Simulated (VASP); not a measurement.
# LiMg (P-6m2) in VASP: single point with PBEsol

Aim: the single point of LiMg with PBEsol.

All numbers are computed with VASP 6.6.1; they aren't measurements. Logs are shortened: lines on timing, memory, paths and dates and some standing lists are left out, and cuts for length are marked.

### 1 The cell of the first run

The structure is hexagonal, space group P-6m2 (No. 187). Conventional cell: a = 3.108 Å, b = 3.108 Å, c = 5.025 Å, α = 90.00°, β = 90.00°, γ = 120.00°. Li (site symmetry -6m2) has 6 Mg at 3.09 Å and 6 Li at 3.11 Å within 4.1 Å. Mg (site symmetry -6m2) has 6 Li at 3.09 Å and 6 Mg at 3.11 Å within 4.1 Å.

### 2 Single point, PBEsol

File INCAR:

```
SYSTEM = LiMg
PREC = Accurate
ENCUT = 520
EDIFF = 1E-6
ISMEAR = -1
SIGMA = 0.1
LREAL = .FALSE.
LASPH = .TRUE.
NELM = 80
ALGO = Normal
ISIF = 2
LWAVE = .FALSE.
LCHARG = .TRUE.
GGA = PS
LELF = .TRUE.
LVHAR = .TRUE.
NBANDS = 10
ISYM = 0
```

File KPOINTS:

```
Automatic mesh
0
Gamma
  11 11 6
  0.5 0.5 0.5
```

File POSCAR:

```
LiMg
1.0
    3.1084980000      0.0000000000      0.0000000000
   -1.5542490000      2.6920380000      0.0000000000
    0.0000000000      0.0000000000      5.0254680000
Li Mg
1 1
Direct
    0.0000000000      0.0000000000      0.0000000000
    0.6666666667      0.3333333333      0.5000000000
```

Potentials or basis: VASP PAW PBE potentials, release 64 (Li_sv, Mg).

On the command line:

```
$ cat potpaw_PBE.64/Li_sv/POTCAR potpaw_PBE.64/Mg/POTCAR > POTCAR
$ mpirun -np 1 vasp_std > vasp.out
```

OUTCAR:

```text
SYSTEM = LiMg
   PREC = Accurate
   ENCUT = 520
   EDIFF = 1E-6
   ISMEAR = -1
   LREAL = .FALSE.
   LASPH = .TRUE.
   NELM = 80
   ISIF = 2
   GGA = PS
   ISYM = 0

 ion  position               nearest neighbor table
   1  0.000  0.000  0.000-   2 3.09   2 3.09   2 3.09   2 3.09   2 3.09   2 3.09
   2  0.667  0.333  0.500-   1 3.09   1 3.09   1 3.09   1 3.09   1 3.09   1 3.09

IMPORTANT INFORMATION: All symmetrisations will be switched off!
NOSYMM: (Re-)initialisation of all symmetry stuff for point group C_1.

----------------------------------------------------------------------------------------

                                     Primitive cell

  volume of cell :      42.0541

  direct lattice vectors                    reciprocal lattice vectors
     3.108498000  0.000000000  0.000000000     0.321698775  0.185732891  0.000000000
    -1.554249000  2.692038000  0.000000000     0.000000000  0.371465782  0.000000000
     0.000000000  0.000000000  5.025468000     0.000000000  0.000000000  0.198986443

  length of vectors
     3.108498000  3.108497796  5.025468000     0.371465757  0.371465782  0.198986443

  position of ions in fractional coordinates (direct lattice)
     0.000000000  0.000000000  0.000000000
     0.666666667  0.333333333  0.500000000

  ion indices of the primitive-cell ions
   primitive index   ion index
                 1           1
                 2           2

----------------------------------------------------------------------------------------

 KPOINTS: Automatic mesh

Automatic generation of k-mesh.
 Grid dimensions read from file:
 generate k-points for:   11   11    6

 Generating k-lattice:

  Cartesian coordinates                     Fractional coordinates (reciprocal lattice)
     0.029245343  0.016884808  0.000000000     0.090909091  0.000000000  0.000000000
     0.000000000  0.033769617  0.000000000     0.000000000  0.090909091  0.000000000
     0.000000000  0.000000000  0.033164407     0.000000000  0.000000000  0.166666667

  Length of vectors
     0.033769614  0.033769617  0.033164407

  Shift w.r.t. Gamma in fractional coordinates (k-lattice)
     0.500000000  0.500000000  0.500000000

 Subroutine IBZKPT returns following result:
 ===========================================

 Found   1089 irreducible k-points:

 Following reciprocal coordinates:
            Coordinates               Weight
  0.045455  0.045455  0.083333      2.000000
 -0.045455  0.090909  0.083333      2.000000
 -0.090909  0.045455  0.083333      2.000000
 -0.045455 -0.045455  0.083333      2.000000
  0.045455 -0.090909  0.083333      2.000000
  0.090909 -0.045455  0.083333      2.000000
[... 16 lines left out ...]
  0.045455 -0.272727  0.083333      2.000000
  0.272727 -0.227273  0.083333      2.000000
 [... further k-points ...]
   k-points           NKPTS =   1089   k-points in BZ     NKDIM =   1089   number of bands    NBANDS=     10
   number of dos      NEDOS =    301   number of ions     NIONS =      2
   total plane-waves  NPLWV =  23040
   dimension x,y,z NGX =    24 NGY =   24 NGZ =   40
   dimension x,y,z NGXF=    48 NGYF=   48 NGZF=   80
   ions per type =               1   1
   NGX,Y,Z   is equivalent  to a cutoff of  12.84, 12.84, 13.23 a.u.
   NGXF,Y,Z  is equivalent  to a cutoff of  25.67, 25.67, 26.46 a.u.
 SYSTEM =  LiMg
   PREC   = accura    normal or accurate (medium, high low for compatibility)
   ISTART =      0    job   : 0-new  1-cont  2-samecut
   ICHARG =      2    charge: 1-file 2-atom 10-const
   ISPIN  =      1    spin polarized calculation?
   LNONCOLLINEAR =      F non collinear calculations
   LSORBIT =      F    spin-orbit coupling
   LASPH  =      T    aspherical Exc in radial PAW
   ENCUT  =  520.0 eV  38.22 Ry    6.18 a.u.   5.78  5.78  9.34*2*pi/ulx,y,z
   NELM   =     80;   NELMIN=  2; NELMDL= -5     # of ELM steps
   EDIFF  = 0.1E-05   stopping-criterion for ELM
   LREAL  =      F    real-space projection
   EDIFFG = 0.1E-04   stopping-criterion for IOM
   NSW    =      0    number of steps for IOM
   IBRION =     -1    ionic relax: 0-MD 1-quasi-New 2-CG
   NFREE  =      0    steps in history (QN), initial steepest desc. (CG)
   ISIF   =      2    stress and relaxation
   ISYM   =      0    0-nonsym 1-usesym 2-fastsym
   POTIM  = 0.5000    time-step for ionic-motion
   TEBEG  =    0.0;   TEEND  =   0.0 temperature during run
   PSTRESS=    0.0 pullay stress
   NELECT =       5.0000    total number of electrons
   NUPDOWN=      -1.0000    fix difference up-down
   EMIN   =  10.00;   EMAX   =-10.00  energy-range for DOS
   EFERMI =   0.00;   METHOD = LEGACY
   ISMEAR =    -1;   SIGMA  =   0.10  broadening in eV -4-tet -1-fermi 0-gaus
   EFERMI_NEDOS =   21; number of points for ismear=-14 and -15
   IALGO  =     38    algorithm
   IMIX   =      4    mixing-type and parameters
     AMIX     =   0.40;   BMIX     =  1.00
     AMIX_MAG =   1.60;   BMIX_MAG =  1.00
  volume/ion in A,a.u.               =      21.03       141.90
  Fermi-wavevector in a.u.,A,eV,Ry     =   0.804999  1.521228  8.816896  0.648024
  Thomas-Fermi vector in A             =   1.913161
   LORBIT       =      0    0 simple, 1 ext, 2 COOP (PROOUT), +10 PAW based schemes
   GGA     = PS    functional components
   LHFCALC =     F    Hartree Fock is set to
   AEXX    =    0.0000 exact exchange contribution
   IVDW    =     0    specifies the selected vdW correction
   LEPSILON=     F    determine dielectric tensor
   LRPA    =     F    only Hartree local field effects (RPA)
 non-spin polarized calculation
  energy-cutoff  :      520.00
  volume of cell :       42.05
 maximum number of plane-waves:      1143
   NGX = 11   NGY = 11   NGZ = 19

 number of electron       4.9999997 magnetization

 Free energy of the ion-electron system (eV)
  ---------------------------------------------------
  ext. energy  EPLUGINS =         0.00000000
  ---------------------------------------------------
  free energy    TOTEN  =        -3.75832773 eV

  energy without entropy =       -3.72659281  energy(sigma->0) =       -3.74246027

 E-fermi :   1.6819     XC(G=0):  -7.9177

 val. band max:        1.6729543436   @ k =   0.1818   0.2273  -0.2500
 cond. band min:       1.7062912051   @ k =   0.4545   0.5000   0.4167
 fundamental gap:      0.0333368615
 Fermi energy:         1.6819409686

 k-point     1 :       0.0455    0.0455    0.0833
  band No.  band energies     occupation
      1     -44.0648      2.00000
      2      -3.8913      2.00000
      3       0.7220      1.99986
      4       3.3051      0.00000
      5      12.0041      0.00000
      6      12.3800      0.00000
      7      14.5477      0.00000
      8      15.5399      0.00000
      9      15.6379      0.00000
     10      16.0757      0.00000

 k-point     2 :      -0.0455    0.0909    0.0833
  band No.  band energies     occupation
      1     -44.0648      2.00000
      2      -3.8913      2.00000
      3       0.7220      1.99986
      4       3.3051      0.00000
      5      12.0041      0.00000
      6      12.3800      0.00000
      7      14.5477      0.00000
      8      15.5399      0.00000
      9      15.6379      0.00000
     10      16.0757      0.00000

 k-point     3 :      -0.0909    0.0455    0.0833
  band No.  band energies     occupation
      1     -44.0648      2.00000
      2      -3.8913      2.00000
      3       0.7220      1.99986
      4       3.3051      0.00000
      5      12.0041      0.00000
      6      12.3800      0.00000
      7      14.5477      0.00000
      8      15.5399      0.00000
      9      15.6379      0.00000
     10      16.0757      0.00000

 k-point     4 :      -0.0455   -0.0455    0.0833
  band No.  band energies     occupation
      1     -44.0648      2.00000
      2      -3.8913      2.00000
      3       0.7220      1.99986
      4       3.3051      0.00000
      5      12.0041      0.00000
      6      12.3800      0.00000
      7      14.5477      0.00000
      8      15.5399      0.00000
      9      15.6379      0.00000
     10      16.0757      0.00000

 k-point     5 :       0.0455   -0.0909    0.0833
  band No.  band energies     occupation
      1     -44.0648      2.00000
      2      -3.8913      2.00000
      3       0.7220      1.99986
      4       3.3051      0.00000
      5      12.0041      0.00000
      6      12.3800      0.00000
      7      14.5477      0.00000
      8      15.5399      0.00000
      9      15.6379      0.00000
     10      16.0757      0.00000

 k-point     6 :       0.0909   -0.0455    0.0833
  band No.  band energies     occupation
      1     -44.0648      2.00000
      2      -3.8913      2.00000
      3       0.7220      1.99986
      4       3.3051      0.00000
      5      12.0041      0.00000
      6      12.3800      0.00000
      7      14.5477      0.00000
      8      15.5399      0.00000
      9      15.6379      0.00000
     10      16.0757      0.00000

 k-point     7 :       0.1364    0.0455    0.0833
  band No.  band energies     occupation
      1     -44.0629      2.00000
      2      -3.4869      2.00000
      3       1.1072      1.99364
      4       3.5729      0.00000
      5       9.5708      0.00000
      6      11.0900      0.00000
      7      13.5857      0.00000
      8      14.2912      0.00000
      9      15.0754      0.00000
     10      15.4346      0.00000

 k-point     8 :      -0.0455    0.1818    0.0833
  band No.  band energies     occupation
      1     -44.0629      2.00000
      2      -3.4869      2.00000
      3       1.1072      1.99364
      4       3.5729      0.00000
      5       9.5708      0.00000
      6      11.0900      0.00000
      7      13.5857      0.00000
      8      14.2912      0.00000
      9      15.0754      0.00000
     10      15.4346      0.00000

 k-point     9 :      -0.1818    0.1364    0.0833
  band No.  band energies     occupation
      1     -44.0629      2.00000
      2      -3.4869      2.00000
      3       1.1072      1.99364
      4       3.5729      0.00000
      5       9.5708      0.00000
      6      11.0900      0.00000
      7      13.5857      0.00000
      8      14.2912      0.00000
      9      15.0754      0.00000
     10      15.4346      0.00000
[... 118 lines left out ...]
 k-point    19 :       0.2273    0.0455    0.0833
  band No.  band energies     occupation
      1     -44.0600      2.00000
      2      -2.7648      2.00000
      3       1.7906      0.50434
      4       3.9817      0.00000
      5       7.1480      0.00000
      6      10.0531      0.00000
      7      11.4254      0.00000
      8      12.6380      0.00000
      9      13.8727      0.00000
     10      14.6716      0.00000

 k-point    20 :      -0.0455    0.2727    0.0833
  band No.  band energies     occupation
      1     -44.0600      2.00000
      2      -2.7648      2.00000
      3       1.7906      0.50434
      4       3.9817      0.00000
      5       7.1480      0.00000
      6      10.0531      0.00000
      7      11.4254      0.00000
      8      12.6380      0.00000
      9      13.8727      0.00000
     10      14.6716      0.00000

 k-point    21 :      -0.2727    0.2273    0.0833
  band No.  band energies     occupation
      1     -44.0600      2.00000
      2      -2.7648      2.00000
      3       1.7906      0.50434
      4       3.9817      0.00000
      5       7.1480      0.00000
      6      10.0531      0.00000
      7      11.4254      0.00000
      8      12.6380      0.00000
      9      13.8727      0.00000
     10      14.6716      0.00000

 k-point    22 :      -0.2273   -0.0455    0.0833
  band No.  band energies     occupation
      1     -44.0600      2.00000
      2      -2.7648      2.00000
      3       1.7906      0.50434
      4       3.9817      0.00000
      5       7.1480      0.00000
      6      10.0531      0.00000
      7      11.4254      0.00000
      8      12.6380      0.00000
      9      13.8727      0.00000
     10      14.6716      0.00000

 k-point    23 :       0.0455   -0.2727    0.0833
  band No.  band energies     occupation
      1     -44.0600      2.00000
      2      -2.7648      2.00000
      3       1.7906      0.50434
      4       3.9817      0.00000
      5       7.1480      0.00000
      6      10.0531      0.00000
      7      11.4254      0.00000
      8      12.6380      0.00000
      9      13.8727      0.00000
     10      14.6716      0.00000

 k-point    24 :       0.2727   -0.2273    0.0833
  band No.  band energies     occupation
      1     -44.0600      2.00000
      2      -2.7648      2.00000
      3       1.7906      0.50434
      4       3.9817      0.00000
      5       7.1480      0.00000
      6      10.0531      0.00000
      7      11.4254      0.00000
      8      12.6380      0.00000
      9      13.8727      0.00000
     10      14.6716      0.00000

 [... further k-points ...]
[... 5 lines left out ...]
  --------------------------------------------------------------------------------------
  -------------------------------------------------------------------------------------
  Total       -0.0338149     -0.0338263      0.0252121     -0.0000105     -0.0000001      0.0000003
  in kB       -1.2882797     -1.2887146      0.9605302     -0.0003997     -0.0000023      0.0000119
  external PRESSURE =      -0.5388213 kB  Pullay stress =       0.0000000 kB

 VOLUME and BASIS-vectors are now :
 -----------------------------------------------------------------------------
  energy-cutoff  :      520.00
  volume of cell :       42.05
      direct lattice vectors                 reciprocal lattice vectors
     3.108498000  0.000000000  0.000000000     0.321698775  0.185732891  0.000000000
    -1.554249000  2.692038000  0.000000000     0.000000000  0.371465782  0.000000000
     0.000000000  0.000000000  5.025468000     0.000000000  0.000000000  0.198986443

 POSITION                                       TOTAL-FORCE (eV/Angst)
 -----------------------------------------------------------------------------------
      0.00000      0.00000      0.00000        -0.000008      0.000004      0.000001
      1.55425      0.89735      2.51273         0.000008     -0.000004     -0.000001
 -----------------------------------------------------------------------------------
    total drift:                               -0.000015      0.000008      0.000002

  FREE ENERGIE OF THE ION-ELECTRON SYSTEM (eV)
  ---------------------------------------------------
  free  energy   TOTEN  =        -3.7583277311 eV

  energy  without entropy=       -3.7265928109  energy(sigma->0) =       -3.74246027
```

It took 4.9 min on 1 thread of Intel Xeon 8259CL, shared host; peak memory 0.56 GiB.

What came out:

```yaml
Free_energy: -3.7583 eV
Band_gap_on_the_k_mesh: zero (an odd number of electrons rules out a gap without spin polarisation)
```

Caveat: the cutoff is under 1.25 times the usual one of these potentials, so pressure, stress and relaxed cells hold a basis-set (Pulay) error; the PAW data sets were made with another functional, which shifts forces and pressure a little.

The gap in the log of VASP goes by the Fermi energy; the results here count the filled bands.